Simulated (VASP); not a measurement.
# BiRh (P6_3/mmc) in VASP: notebook

Runs on BiRh. Level: PBEsol. Tasks: single point.

Program: VASP 6.6.1. These are calculated values, not measurements. Logs are shortened: lines on timing, memory, paths and dates and some standing lists are left out, and cuts for length are marked.

## (1) The cell of the first run

It takes space group P6_3/mmc (No. 194, hexagonal). Conventional cell: a = 4.025 Å, b = 4.025 Å, c = 5.567 Å, α = 90.00°, β = 90.00°, γ = 120.00°. Bi (site symmetry -6m2) has 6 Rh at 2.71 Å and 6 Bi at 3.63 Å within 3.7 Å. Rh (site symmetry -3m) has 6 Bi at 2.71 Å and 2 Rh at 2.78 Å within 3.6 Å.

## (2) Single point, PBEsol

INCAR

```
SYSTEM = BiRh
PREC     = Accurate       ! precision mode
ENCUT    = 520            ! plane-wave cutoff, eV
EDIFF    = 1E-6           ! SCF threshold, eV
ISMEAR   = -1             ! smearing method
SIGMA    = 0.1            ! smearing width, eV
LREAL    = .False.        ! projectors in reciprocal space
LASPH    = .True.         ! aspherical terms in the spheres
NELM     = 100            ! most SCF steps
ALGO     = Normal         ! electronic algorithm
ISIF     = 2              ! what is computed and relaxed
LWAVE    = .False.        ! write WAVECAR
LCHARG   = .False.        ! write CHGCAR
GGA      = PS             ! functional
NBANDS   = 38             ! bands
```

KPOINTS

```
Automatic mesh
0
Gamma
  8 8 5
  0 0 0
```

POSCAR

```
BiRh
1.0
    4.0245967618      0.0000000000      0.0000000000
   -2.0122983809      3.4854030326      0.0000000000
    0.0000000000      0.0000000000      5.5669984030
Bi Rh
2 2
Direct
    0.3333333333      0.6666666667      0.2500000000
    0.6666666667      0.3333333333      0.7500000000
    0.0000000000      0.0000000000      0.0000000000
    0.0000000000      0.0000000000      0.5000000000
```

Potentials or basis: VASP PAW PBE potentials, release 64 (Bi_d, Rh_pv).

Run with:

```console
> cat potpaw_PBE.64/Bi_d/POTCAR potpaw_PBE.64/Rh_pv/POTCAR > POTCAR
> mpirun -np 1 vasp_std > vasp.out
```

OUTCAR:

```text
SYSTEM = BiRh
   PREC = Accurate
   ENCUT = 520
   EDIFF = 1E-6
   ISMEAR = -1
   LREAL = .False.
   LASPH = .True.
   NELM = 100
   ISIF = 2
   GGA = PS

 ion  position               nearest neighbor table
   1  0.333  0.667  0.250-   3 2.71   4 2.71   3 2.71   4 2.71   3 2.71   4 2.71   2 3.63   2 3.63
                             2 3.63   2 3.63   2 3.63   2 3.63
   2  0.667  0.333  0.750-   3 2.71   4 2.71   3 2.71   4 2.71   3 2.71   4 2.71   1 3.63   1 3.63
                             1 3.63   1 3.63   1 3.63   1 3.63
   3  0.000  0.000  0.000-   1 2.71   2 2.71   2 2.71   1 2.71   2 2.71   1 2.71   4 2.78   4 2.78

   4  0.000  0.000  0.500-   1 2.71   2 2.71   2 2.71   1 2.71   2 2.71   1 2.71   3 2.78   3 2.78

  LATTYP: Found a hexagonal cell.
 ALAT       =     4.0245967618
 C/A-ratio  =     1.3832437714

  Lattice vectors:

 A1 = (   4.0245967618,   0.0000000000,   0.0000000000)
 A2 = (  -2.0122983809,   3.4854030326,   0.0000000000)
 A3 = (   0.0000000000,   0.0000000000,   5.5669984030)

Analysis of symmetry for initial positions (statically):
=====================================================================
 Subroutine PRICEL returns:
 Original cell was already a primitive cell.

 Routine SETGRP: Setting up the symmetry group for a
 hexagonal supercell.

 Subroutine GETGRP returns: Found 24 space group operations
 (whereof 12 operations were pure point group operations)
 out of a pool of 24 trial point group operations.

The static configuration has the point symmetry D_3d.
 The point group associated with its full space group is D_6h.

Analysis of symmetry for dynamics (positions and initial velocities):
=====================================================================
 Subroutine PRICEL returns:
 Original cell was already a primitive cell.

 Routine SETGRP: Setting up the symmetry group for a
 hexagonal supercell.

 Subroutine GETGRP returns: Found 24 space group operations
 (whereof 12 operations were pure point group operations)
 out of a pool of 24 trial point group operations.

The dynamic configuration has the point symmetry D_3d.
 The point group associated with its full space group is D_6h.

 Subroutine INISYM returns: Found 24 space group operations
 (whereof 12 operations are pure point group operations),
 and found     1 'primitive' translations

[... 91 lines left out ...]
   ICHARG =      2    charge: 1-file 2-atom 10-const
   ISPIN  =      1    spin polarized calculation?
   LNONCOLLINEAR =      F non collinear calculations
   LSORBIT =      F    spin-orbit coupling
   LASPH  =      T    aspherical Exc in radial PAW
   ENCUT  =  520.0 eV  38.22 Ry    6.18 a.u.   7.48  7.48 10.35*2*pi/ulx,y,z
   NELM   =    100;   NELMIN=  2; NELMDL= -5     # of ELM steps
   EDIFF  = 0.1E-05   stopping-criterion for ELM
   LREAL  =      F    real-space projection
   EDIFFG = 0.1E-04   stopping-criterion for IOM
   NSW    =      0    number of steps for IOM
   IBRION =     -1    ionic relax: 0-MD 1-quasi-New 2-CG
   NFREE  =      0    steps in history (QN), initial steepest desc. (CG)
   ISIF   =      2    stress and relaxation
   ISYM   =      2    0-nonsym 1-usesym 2-fastsym
   POTIM  = 0.5000    time-step for ionic-motion
   TEBEG  =    0.0;   TEEND  =   0.0 temperature during run
   PSTRESS=    0.0 pullay stress
   NELECT =      60.0000    total number of electrons
   NUPDOWN=      -1.0000    fix difference up-down
   EMIN   =  10.00;   EMAX   =-10.00  energy-range for DOS
   EFERMI =   0.00;   METHOD = LEGACY
   ISMEAR =    -1;   SIGMA  =   0.10  broadening in eV -4-tet -1-fermi 0-gaus
   EFERMI_NEDOS =   21; number of points for ismear=-14 and -15
   IALGO  =     38    algorithm
   IMIX   =      4    mixing-type and parameters
     AMIX     =   0.40;   BMIX     =  1.00
     AMIX_MAG =   1.60;   BMIX_MAG =  1.00
  volume/ion in A,a.u.               =      19.52       131.74
  Fermi-wavevector in a.u.,A,eV,Ry     =   1.499431  2.833513 30.589879  2.248293
  Thomas-Fermi vector in A             =   2.611062
   LORBIT       =      0    0 simple, 1 ext, 2 COOP (PROOUT), +10 PAW based schemes
   GGA     = PS    functional components
   LHFCALC =     F    Hartree Fock is set to
   AEXX    =    0.0000 exact exchange contribution
   IVDW    =     0    specifies the selected vdW correction
   LEPSILON=     F    determine dielectric tensor
   LRPA    =     F    only Hartree local field effects (RPA)
 non-spin polarized calculation
  energy-cutoff  :      520.00
  volume of cell :       78.09
 maximum number of plane-waves:      2118
 NGX is ok and might be reduce to    30
   NGX = 15   NGY = 15   NGZ = 21

 number of electron      59.9999994 magnetization

 Free energy of the ion-electron system (eV)
  ---------------------------------------------------
  ext. energy  EPLUGINS =         0.00000000
  ---------------------------------------------------
  free energy    TOTEN  =       -25.45110149 eV

  energy without entropy =      -25.37974117  energy(sigma->0) =      -25.41542133

 E-fermi :  10.6615     XC(G=0): -12.3160

 val. band max:       10.6403377795   @ k =   0.1250   0.0000   0.4000
 cond. band min:      10.7010709042   @ k =   0.2500   0.2500   0.0000
 fundamental gap:      0.0607331247
 Fermi energy:        10.6615087487

 k-point     1 :       0.0000    0.0000    0.0000
  band No.  band energies     occupation
      1     -35.6387      2.00000
      2     -35.4183      2.00000
      3     -35.4183      2.00000
      4     -35.3877      2.00000
      5     -35.3877      2.00000
      6     -35.3450      2.00000
[... 973 lines left out ...]
     37      18.9873      0.00000
     38      20.1491      0.00000

 [... further k-points ...]
[... 5 lines left out ...]
  --------------------------------------------------------------------------------------
  -------------------------------------------------------------------------------------
  Total        4.2304622      4.2304622      3.9471479      0.0000000      0.0000000     -0.0000000
  in kB       86.7964435     86.7964434     80.9836789      0.0000000      0.0000000     -0.0000000
  external PRESSURE =      84.8588553 kB  Pullay stress =       0.0000000 kB

 VOLUME and BASIS-vectors are now :
 -----------------------------------------------------------------------------
  energy-cutoff  :      520.00
  volume of cell :       78.09
      direct lattice vectors                 reciprocal lattice vectors
     4.024596762  0.000000000  0.000000000     0.248472098  0.143455433  0.000000000
    -2.012298381  3.485403033  0.000000000     0.000000000  0.286910865  0.000000000
     0.000000000  0.000000000  5.566998403     0.000000000  0.000000000  0.179630014

 POSITION                                       TOTAL-FORCE (eV/Angst)
 -----------------------------------------------------------------------------------
     -0.00000      2.32360      1.39175        -0.000000     -0.000000      0.000000
      2.01230      1.16180      4.17525         0.000000      0.000000      0.000000
      0.00000      0.00000      0.00000         0.000000     -0.000000      0.000000
      0.00000      0.00000      2.78350        -0.000000     -0.000000      0.000000
 -----------------------------------------------------------------------------------
    total drift:                               -0.000000      0.000000      0.000000

  FREE ENERGIE OF THE ION-ELECTRON SYSTEM (eV)
  ---------------------------------------------------
  free  energy   TOTEN  =       -25.4511014887 eV

  energy  without entropy=      -25.3797411657  energy(sigma->0) =      -25.41542133
```

OSZICAR:

```text
N       E                     dE             d eps       ncg     rms          rms(c)
DAV:   1     0.793478592411E+03    0.79348E+03   -0.33419E+04  2326   0.207E+03
DAV:   2     0.458002071816E+02   -0.74768E+03   -0.72878E+03  2286   0.612E+02
DAV:   3    -0.229956454842E+02   -0.68796E+02   -0.66511E+02  2512   0.188E+02
DAV:   4    -0.257588740014E+02   -0.27632E+01   -0.27482E+01  2626   0.383E+01
DAV:   5    -0.258805318936E+02   -0.12166E+00   -0.12164E+00  3218   0.808E+00    0.110E+01
DAV:   6    -0.255562866188E+02    0.32425E+00   -0.59298E-01  2618   0.668E+00    0.520E+00
DAV:   7    -0.254744450459E+02    0.81842E-01   -0.24321E-01  2808   0.425E+00    0.229E+00
DAV:   8    -0.254525226245E+02    0.21922E-01   -0.10369E-01  2444   0.231E+00    0.296E-01
DAV:   9    -0.254511171478E+02    0.14055E-02   -0.96513E-03  2780   0.958E-01    0.555E-02
DAV:  10    -0.254510938636E+02    0.23284E-04   -0.32848E-04  2842   0.182E-01    0.290E-02
DAV:  11    -0.254511026146E+02   -0.87510E-05   -0.38570E-05  2904   0.426E-02    0.552E-03
DAV:  12    -0.254511016055E+02    0.10091E-05   -0.47006E-06  2266   0.180E-02    0.302E-03
DAV:  13    -0.254511014887E+02    0.11681E-06   -0.49528E-07  1508   0.555E-03
   1 F= -.25451101E+02 E0= -.25415421E+02  d E =-.713603E-01
```

stdout:

```text
POSCAR found type information on POSCAR BiRh
 POSCAR found :  2 types and       4 ions
 scaLAPACK will be used
 -----------------------------------------------------------------------------
|                                                                             |
|                                                                             |
|     You enforced a specific xc type in the INCAR file but a different       |
|     I HOPE YOU KNOW WHAT YOU ARE DOING!                                     |
|                                                                             |
 -----------------------------------------------------------------------------

 LDA part: xc-table for (Slater+PW92), standard interpolation
 POSCAR, INCAR and KPOINTS ok, starting setup
 FFT: planning ... GRIDC
 FFT: planning ... GRID_SOFT
 FFT: planning ... GRID
 WAVECAR not read
 entering main loop
```

It took 2.2 min on 1 thread of Intel Xeon 8259CL, shared host; peak memory 0.23 GiB.

Results:

```
Free energy            : -25.4511 eV
Pressure               : 8.5 GPa
Band gap on the k mesh : zero (bands 30 and 31 overlap by 3.04 eV)
```

Stress tensor (GPa, compression positive):
```
8.68 0.00 0.00
0.00 8.68 0.00
0.00 0.00 8.10
```

Levels at points of the mesh, in eV from the Fermi level:
| k point | band 28 | band 29 | band 30 | band 31 | band 32 | band 33 |
| --- | --- | --- | --- | --- | --- | --- |
| (0.00, 0.00, 0.00) | -1.12 | 1.40 | 1.40 | 1.44 | 3.36 | 3.48 |
| (0.50, 0.00, 0.00) | -1.80 | -1.32 | -1.10 | -1.05 | 0.18 | 3.03 |

Caveat: the cell stands under pressure; the PAW data sets were made with another functional, which shifts forces and pressure a little; spin-orbit coupling is left out, which moves the levels of the heavy elements.

## (3) Single point, PBEsol

This run uses another cell than the first one, of 20.14 Å³/atom.

INCAR

```
SYSTEM = BiRh
  ALGO = Normal
  EDIFF = 1E-6
  ENCUT = 520
  GGA = PS
  ISIF = 2
  ISMEAR = -1
  LASPH = .TRUE.
  LCHARG = .TRUE.
  LELF = .TRUE.
  LREAL = .FALSE.
  LVHAR = .TRUE.
  LWAVE = .FALSE.
  NBANDS = 38
  NELM = 80
  PREC = Accurate
  SIGMA = 0.1
```

KPOINTS

```
k-points
0
G
  8 8 5
  0 0 0
```

POSCAR

```
BiRh
1.0
    4.0665226620      0.0000000000      0.0000000000
   -2.0332613310      3.5217119273      0.0000000000
    0.0000000000      0.0000000000      5.6249921434
Bi Rh
2 2
Direct
    0.3333333333      0.6666666667      0.2500000000
    0.6666666667      0.3333333333      0.7500000000
    0.0000000000      0.0000000000      0.0000000000
    0.0000000000      0.0000000000      0.5000000000
```

Potentials or basis: VASP PAW PBE potentials, release 64 (Bi_d, Rh_pv).

Run with:

```console
> cat potpaw_PBE.64/Bi_d/POTCAR potpaw_PBE.64/Rh_pv/POTCAR > POTCAR
> mpirun -np 1 vasp_std > vasp.out
```

OUTCAR:

```text
SYSTEM = BiRh
   EDIFF = 1E-6
   ENCUT = 520
   GGA = PS
   ISIF = 2
   ISMEAR = -1
   LASPH = .TRUE.
   LREAL = .FALSE.
   NELM = 80
   PREC = Accurate

 ion  position               nearest neighbor table
   1  0.333  0.667  0.250-   3 2.74   4 2.74   3 2.74   4 2.74   3 2.74   4 2.74   2 3.66   2 3.66
                             2 3.66   2 3.66   2 3.66   2 3.66
   2  0.667  0.333  0.750-   3 2.74   4 2.74   3 2.74   4 2.74   3 2.74   4 2.74   1 3.66   1 3.66
                             1 3.66   1 3.66   1 3.66   1 3.66
   3  0.000  0.000  0.000-   1 2.74   2 2.74   2 2.74   1 2.74   2 2.74   1 2.74   4 2.81   4 2.81

   4  0.000  0.000  0.500-   1 2.74   2 2.74   2 2.74   1 2.74   2 2.74   1 2.74   3 2.81   3 2.81

  LATTYP: Found a hexagonal cell.
 ALAT       =     4.0665226620
 C/A-ratio  =     1.3832437714

  Lattice vectors:

 A1 = (   4.0665226620,   0.0000000000,   0.0000000000)
 A2 = (  -2.0332613310,   3.5217119273,   0.0000000000)
 A3 = (   0.0000000000,   0.0000000000,   5.6249921434)

Analysis of symmetry for initial positions (statically):
=====================================================================
 Subroutine PRICEL returns:
 Original cell was already a primitive cell.
[... 171 lines left out ...]
  free energy    TOTEN  =       -25.54377258 eV

  energy without entropy =      -25.46774339  energy(sigma->0) =      -25.50575799

 E-fermi :  10.1593     XC(G=0): -12.1415

 val. band max:       10.1103709640   @ k =   0.1250   0.0000   0.4000
 cond. band min:      10.2152608211   @ k =   0.2500   0.2500   0.0000
 fundamental gap:      0.1048898571
 Fermi energy:        10.1593367350

 k-point     1 :       0.0000    0.0000    0.0000
  band No.  band energies     occupation
      1     -36.0391      2.00000
      2     -35.8307      2.00000
      3     -35.8307      2.00000
      4     -35.8037      2.00000
      5     -35.8037      2.00000
      6     -35.7770      2.00000
[... 973 lines left out ...]
     37      18.3754      0.00000
     38      19.4953      0.00000

 [... further k-points ...]
[... 5 lines left out ...]
  --------------------------------------------------------------------------------------
  -------------------------------------------------------------------------------------
  Total        1.8923683      1.8923683      1.4703870      0.0000000      0.0000000      0.0000000
  in kB       37.6372001     37.6372000     29.2444387      0.0000000      0.0000000      0.0000000
  external PRESSURE =      34.8396129 kB  Pullay stress =       0.0000000 kB

 VOLUME and BASIS-vectors are now :
 -----------------------------------------------------------------------------
  energy-cutoff  :      520.00
  volume of cell :       80.56
      direct lattice vectors                 reciprocal lattice vectors
     4.066522662  0.000000000  0.000000000     0.245910347  0.141976405  0.000000000
    -2.033261331  3.521711927  0.000000000     0.000000000  0.283952811  0.000000000
     0.000000000  0.000000000  5.624992143     0.000000000  0.000000000  0.177778026

 POSITION                                       TOTAL-FORCE (eV/Angst)
 -----------------------------------------------------------------------------------
     -0.00000      2.34781      1.40625         0.000000      0.000000      0.000000
      2.03326      1.17390      4.21874        -0.000000      0.000000      0.000000
      0.00000      0.00000      0.00000         0.000000      0.000000      0.000000
      0.00000      0.00000      2.81250         0.000000      0.000000      0.000000
 -----------------------------------------------------------------------------------
    total drift:                               -0.000000      0.000000      0.000000

  FREE ENERGIE OF THE ION-ELECTRON SYSTEM (eV)
  ---------------------------------------------------
  free  energy   TOTEN  =       -25.5437725805 eV

  energy  without entropy=      -25.4677433904  energy(sigma->0) =      -25.50575799
```

Wall time 2.3 min (1 thread of Intel Xeon 8259CL, shared host); peak memory 0.23 GiB.

Results:

```
Free energy            : -25.5438 eV
Pressure               : 3.5 GPa
Band gap on the k mesh : zero (bands 30 and 31 overlap by 2.91 eV)
```

Stress tensor (GPa, compression positive):
```
3.76 0.00 0.00
0.00 3.76 0.00
0.00 0.00 2.92
```

Caveat: the cell stands under pressure; the PAW data sets were made with another functional, which shifts forces and pressure a little; spin-orbit coupling is left out, which moves the levels of the heavy elements.

## (4) Single point, PBEsol

This run uses another cell than the first one, of 20.76 Å³/atom.

INCAR

```
SYSTEM = BiRh
PREC = Accurate
ENCUT = 520
EDIFF = 1E-6
ISMEAR = -1
SIGMA = 0.1
LREAL = .False.
LASPH = .True.
NELM = 60
ALGO = Normal
ISIF = 2
LWAVE = .False.
LCHARG = .False.
GGA = PS
NBANDS = 38
```

KPOINTS

```
Automatic mesh
0
Gamma
  8 8 5
  0 0 0
```

POSCAR

```
BiRh
1.0
    4.1076014288      0.0000000000      0.0000000000
   -2.0538007144      3.5572871829      0.0000000000
    0.0000000000      0.0000000000      5.6818140917
Bi Rh
2 2
Direct
    0.3333333333      0.6666666667      0.2500000000
    0.6666666667      0.3333333333      0.7500000000
    0.0000000000      0.0000000000      0.0000000000
    0.0000000000      0.0000000000      0.5000000000
```

Run with:

```console
> cat potpaw_PBE.64/Bi_d/POTCAR potpaw_PBE.64/Rh_pv/POTCAR > POTCAR
> mpirun -np 1 vasp_std > vasp.out
```

Wall time 2.2 min (1 thread of Intel Xeon 8259CL, shared host); peak memory 0.24 GiB.

Results (log left out):

```yaml
Free_energy: -25.5657 eV
Pressure: -0.7 GPa
Band_gap_on_the_k_mesh: zero (bands 30 and 31 overlap by 2.77 eV)
```

Stress tensor (GPa, compression positive):
```
-0.35  0.00  0.00
 0.00 -0.35  0.00
 0.00  0.00 -1.40
```

Levels at points of the mesh, in eV from the Fermi level:
```csv
k point,band 27,band 28,band 29,band 30,band 31,band 32,band 33,band 34
"(0.00, 0.00, 0.00)",-0.99,-0.99,1.31,1.31,1.33,3.28,3.34,4.50
"(0.50, 0.00, 0.00)",-1.82,-1.62,-1.17,-0.99,-0.93,0.04,2.83,5.13
```

Caveat: the PAW data sets were made with another functional, which shifts forces and pressure a little; spin-orbit coupling is left out, which moves the levels of the heavy elements.

## (5) The runs side by side

| cell | gap on the mesh (eV) | pressure (GPa) |
| --- | --- | --- |
| a = 4.025, b = 4.025, c = 5.567 Å, angles 90.0, 90.0, 120.0°, 4 atoms | none | 8.5 |
| a = 4.067, b = 4.067, c = 5.625 Å, angles 90.0, 90.0, 120.0°, 4 atoms | none | 3.5 |
| a = 4.108, b = 4.108, c = 5.682 Å, angles 90.0, 90.0, 120.0°, 4 atoms | none | -0.7 |

Alike in all rows: task single point; level PBEsol; potentials or basis VASP PAW PBE potentials, release 64 (Bi_d, Rh_pv); no spin polarisation; k mesh 8 × 8 × 5; cutoff (eV) 520; smearing fermi-dirac 0.1 eV.

Caveats: the PAW data sets were made with another functional, which shifts forces and pressure a little; spin-orbit coupling is left out, which moves the levels of the heavy elements; the cell stands under pressure (at least some runs).

Total energies depend on the potentials used, so only differences within one code and one set of settings carry meaning.
